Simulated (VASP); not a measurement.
# NbW (Cmmm) in VASP: vibrations by perturbation theory with PBEsol

Aim: the vibrations by perturbation theory of NbW with PBEsol.

All numbers are computed with VASP 6.6.1; they aren't measurements. Logs are shortened: lines on timing, memory, paths and dates and some standing lists are left out, and cuts for length are marked.

## Step 1: The cell of the first run

It takes space group Cmmm (No. 65, orthorhombic). The conventional cell has a = 3.195 Å, b = 4.523 Å, c = 4.547 Å, α = 90.00°, β = 90.00°, γ = 90.00°. Within 3.6 Å of Nb (site symmetry mmm) lie 6 Nb at 2.77 to 3.20 Å and 8 W at 2.78 to 3.21 Å. Within 3.6 Å of W (site symmetry mmm) lie 6 W at 2.77 to 3.20 Å and 8 Nb at 2.78 to 3.21 Å.

## Step 2: Vibrations by perturbation theory, PBEsol

Input file INCAR:

```
SYSTEM = NbW
PREC = Accurate
ENCUT = 520
EDIFF = 1E-8
ISMEAR = 1
SIGMA = 0.2
LREAL = .False.
LASPH = .True.
NELM = 60
ALGO = Normal
ISIF = 2
LWAVE = .False.
LCHARG = .False.
GGA = PS
NBANDS = 20
IBRION = 8
NSW = 1
```

Input file KPOINTS:

```
regular mesh
0
Gamma
  14 14 8
  0 0 0
```

Input file POSCAR:

```
NbW
1.0
    1.5976533436     -2.2615503205      0.0000000000
    1.5976533436      2.2615503205      0.0000000000
    0.0000000000      0.0000000000      4.5473546807
Nb W
1 1
Direct
    0.0000000000      0.0000000000      0.0000000000
    0.5000000000      0.5000000000      0.5000000000
```

Potentials or basis: VASP PAW PBE potentials, release 64 (Nb_sv, W_sv).

Launch:

```sh
$ cat potpaw_PBE.64/Nb_sv/POTCAR potpaw_PBE.64/W_sv/POTCAR > POTCAR
$ mpirun -np 1 vasp_std > vasp.out
```

OUTCAR:

```text
SYSTEM = NbW
   PREC = Accurate
   ENCUT = 520
   EDIFF = 1E-8
   ISMEAR = 1
   LREAL = .False.
   LASPH = .True.
   NELM = 60
   ISIF = 2
   GGA = PS
   IBRION = 8
   NSW = 1

 ion  position               nearest neighbor table
   1  0.000  0.000  0.000-   2 2.78   2 2.78   2 2.78   2 2.78   2 3.21   2 3.21   2 3.21   2 3.21

   2  0.500  0.500  0.500-   1 2.78   1 2.78   1 2.78   1 2.78   1 3.21   1 3.21   1 3.21   1 3.21

  LATTYP: Found a base centered orthorhombic cell.
 ALAT       =     3.1953066872
 B/A-ratio  =     1.4155450740
 C/A-ratio  =     1.4231355941

  Lattice vectors:

 A1 = (   1.5976533436,  -2.2615503205,   0.0000000000)
 A2 = (   1.5976533436,   2.2615503205,   0.0000000000)
 A3 = (   0.0000000000,   0.0000000000,   4.5473546807)

Analysis of symmetry for initial positions (statically):
=====================================================================
 Subroutine PRICEL returns:
 Original cell was already a primitive cell.

 Routine SETGRP: Setting up the symmetry group for a
 base centered orthorhombic supercell.

 Subroutine GETGRP returns: Found  8 space group operations
 (whereof  8 operations were pure point group operations)
 out of a pool of  8 trial point group operations.

The static configuration has the point symmetry D_2h.

Analysis of symmetry for dynamics (positions and initial velocities):
=====================================================================
 Subroutine PRICEL returns:
 Original cell was already a primitive cell.

 Routine SETGRP: Setting up the symmetry group for a
 base centered orthorhombic supercell.

 Subroutine GETGRP returns: Found  8 space group operations
 (whereof  8 operations were pure point group operations)
 out of a pool of  8 trial point group operations.

The dynamic configuration has the point symmetry D_2h.

 Subroutine INISYM returns: Found  8 space group operations
 (whereof  8 operations are pure point group operations),
 and found     1 'primitive' translations

----------------------------------------------------------------------------------------

                                     Primitive cell

  volume of cell :      32.8608

  direct lattice vectors                    reciprocal lattice vectors
     1.597653344 -2.261550321  0.000000000     0.312959005 -0.221087276  0.000000000
     1.597653344  2.261550321  0.000000000     0.312959005  0.221087276  0.000000000
     0.000000000  0.000000000  4.547354681     0.000000000  0.000000000  0.219908072

  length of vectors
     2.768953965  2.768953965  4.547354681     0.383174793  0.383174793  0.219908072

  position of ions in fractional coordinates (direct lattice)
     0.000000000  0.000000000  0.000000000
     0.500000000  0.500000000  0.500000000

  ion indices of the primitive-cell ions
   primitive index   ion index
                 1           1
                 2           2

----------------------------------------------------------------------------------------

 KPOINTS: regular mesh

Automatic generation of k-mesh.
 Grid dimensions read from file:
 generate k-points for:   14   14    8

 Generating k-lattice:

  Cartesian coordinates                     Fractional coordinates (reciprocal lattice)
     0.022354215 -0.015791948  0.000000000     0.071428571 -0.000000000  0.000000000
     0.022354215  0.015791948  0.000000000    -0.000000000  0.071428571  0.000000000
[... 84 lines left out ...]
   LHFCALC =     F    Hartree Fock is set to
   AEXX    =    0.0000 exact exchange contribution
   IVDW    =     0    specifies the selected vdW correction
   LEPSILON=     F    determine dielectric tensor
   LRPA    =     F    only Hartree local field effects (RPA)
 non-spin polarized calculation
 Methfessel and Paxton  Order N= 1 SIGMA  =   0.20
  energy-cutoff  :      520.00
  volume of cell :       32.86
 maximum number of plane-waves:       910
 NGX is ok and might be reduce to    24
   NGX = 11   NGY = 11   NGZ = 17

--------------------------------------- Ionic step        1  -------------------------------------------

 number of electron      26.9999996 magnetization

 Free energy of the ion-electron system (eV)
  ---------------------------------------------------
  ext. energy  EPLUGINS =         0.00000000
  ---------------------------------------------------
  free energy    TOTEN  =       -24.86246749 eV

  energy without entropy =      -24.86328449  energy(sigma->0) =      -24.86273983

 E-fermi :  11.2563     XC(G=0): -13.3349

 val. band max:       11.2501524120   @ k =  -0.4286   0.3571   0.5000
 cond. band min:      11.2660499971   @ k =  -0.4286   0.2143   0.2500
 fundamental gap:      0.0158975851
 Fermi energy:        11.2562971885

 k-point     1 :       0.0000    0.0000    0.0000
  band No.  band energies     occupation
      1     -62.1281      2.00000
      2     -42.8383      2.00000
      3     -26.4452      2.00000
      4     -26.0126      2.00000
      5     -25.8006      2.00000
      6     -18.9248      2.00000
[... 541 lines left out ...]
     19      15.9010      0.00000
     20      20.3000      0.00000

 [... further k-points ...]

------------------------ aborting loop because EDIFF is reached ----------------------------------------

  FORCE on cell =-STRESS in cart. coord.  units (eV):
  Direction    XX          YY          ZZ          XY          YZ          ZX
  --------------------------------------------------------------------------------------
  -------------------------------------------------------------------------------------
  Total        0.1371618     -0.0734101     -0.0584724      0.0000000      0.0000000      0.0000000
  in kB        6.6875372     -3.5792244     -2.8509132      0.0000000      0.0000000      0.0000000
  external PRESSURE =       0.0857999 kB  Pullay stress =       0.0000000 kB

 VOLUME and BASIS-vectors are now :
 -----------------------------------------------------------------------------
  energy-cutoff  :      520.00
  volume of cell :       32.86
      direct lattice vectors                 reciprocal lattice vectors
     1.597653344 -2.261550321  0.000000000     0.312959005 -0.221087276  0.000000000
     1.597653344  2.261550321  0.000000000     0.312959005  0.221087276  0.000000000
     0.000000000  0.000000000  4.547354681     0.000000000  0.000000000  0.219908072

 POSITION                                       TOTAL-FORCE (eV/Angst)
 -----------------------------------------------------------------------------------
      0.00000      0.00000      0.00000         0.000000      0.000000      0.000000
      1.59765      0.00000      2.27368        -0.000000      0.000000      0.000000
 -----------------------------------------------------------------------------------
    total drift:                                0.000000      0.000000     -0.000000

  FREE ENERGIE OF THE ION-ELECTRON SYSTEM (eV)
  ---------------------------------------------------
  free  energy   TOTEN  =       -24.8624674932 eV

  energy  without entropy=      -24.8632844904  energy(sigma->0) =      -24.86273983

[... ionic steps 2 to 3 ...]

--------------------------------------- Ionic step        4  -------------------------------------------

------------------------ aborting loop because EDIFF is reached ----------------------------------------

--------------------------------------- Ionic step        5  -------------------------------------------
[... 13 lines left out ...]
------------------------ aborting loop because EDIFF is reached ----------------------------------------

--------------------------------------- Ionic step        9  -------------------------------------------

 Free energy of the ion-electron system (eV)
  ---------------------------------------------------
  ---------------------------------------------------
  free energy    TOTEN  =        -0.38200745 eV

  energy without entropy =       -0.38200745

------------------------ aborting loop because EDIFF is reached ----------------------------------------

 INTERNAL STRAIN TENSOR  FOR ION    2  DIRECTION 3   (eV/Angst):
 -----------------------------------------------------------------------------
     0.02790  0.00000  0.00000
     0.00000 -0.00330  0.00000
     0.00000  0.00000 -0.00918

 INTERNAL STRAIN TENSOR FOR ION    2 for displacements in x,y,z  (eV/Angst):
          X           Y           Z          XY          YZ          ZX
  --------------------------------------------------------------------------------
  x     0.00000     0.00000     0.00000     0.00000     0.00000     0.00000
  y     0.00000     0.00000     0.00000     0.00000     0.00000     0.00000
  z     0.00000     0.00000     0.00000     0.00000     0.00000     0.00000

 SECOND DERIVATIVES (NOT SYMMETRIZED)
 ------------------------------------
               1X          1Y          1Z          2X          2Y          2Z
  1X    -7.807397    0.000000    0.000000    7.807397    0.000000    0.000000
  1Y     0.000000   -6.325415    0.000000    0.000000    6.325415    0.000000
  1Z     0.000000    0.000000  -12.303103    0.000000    0.000000   12.303103
  2X     7.762889    0.000000    0.000000   -7.762889    0.000000    0.000000
  2Y     0.000000    6.316879    0.000000    0.000000   -6.316879    0.000000
  2Z     0.000000    0.000000   12.245793    0.000000    0.000000  -12.245793

 Eigenvectors and eigenvalues of the dynamical matrix
 ----------------------------------------------------

   1 f  =    6.974404 THz    43.821472 2PiTHz  232.641073 cm-1    28.843804 meV
             X         Y         Z           dx          dy          dz
      0.000000  0.000000  0.000000     0.000000    0.000000    0.815680
      1.597653  0.000000  2.273677     0.000000    0.000000   -0.578503
[... 21 lines left out ...]
   6 f/i=    0.007683 THz     0.048273 2PiTHz    0.256274 cm-1     0.031774 meV
             X         Y         Z           dx          dy          dz
      0.000000  0.000000  0.000000     0.000000    0.000000   -0.578503
      1.597653  0.000000  2.273677     0.000000    0.000000   -0.815680

--------------------------------------------------------------------------------------------------------

 ELASTIC MODULI CONTR FROM IONIC RELAXATION (kBar)
 Direction    XX          YY          ZZ          XY          YZ          ZX
 --------------------------------------------------------------------------------
 XX           0.0000      0.0000      0.0000      0.0000      0.0000      0.0000
 YY           0.0000      0.0000      0.0000      0.0000      0.0000      0.0000
 ZZ           0.0000      0.0000      0.0000      0.0000      0.0000      0.0000
 XY           0.0000      0.0000      0.0000      0.0000      0.0000      0.0000
 YZ           0.0000      0.0000      0.0000      0.0000      0.0000      0.0000
 ZX           0.0000      0.0000      0.0000      0.0000      0.0000      0.0000
 --------------------------------------------------------------------------------
```

It took 28 min on 1 thread of Intel Xeon 8259CL, shared host; peak memory 0.5 GiB.

What came out:

```yaml
Highest_phonon_frequency_at_Γ: 233 cm⁻¹
```

Phonon frequencies in cm⁻¹ (negative: imaginary):
| q point | frequencies |
| --- | --- |
| (0.000, 0.000, 0.000) | 0 0 0 167 185 233 |

Caveat: the PAW data sets were made with another functional, which shifts forces and pressure a little; spin-orbit coupling is left out, which moves the levels of the heavy elements.
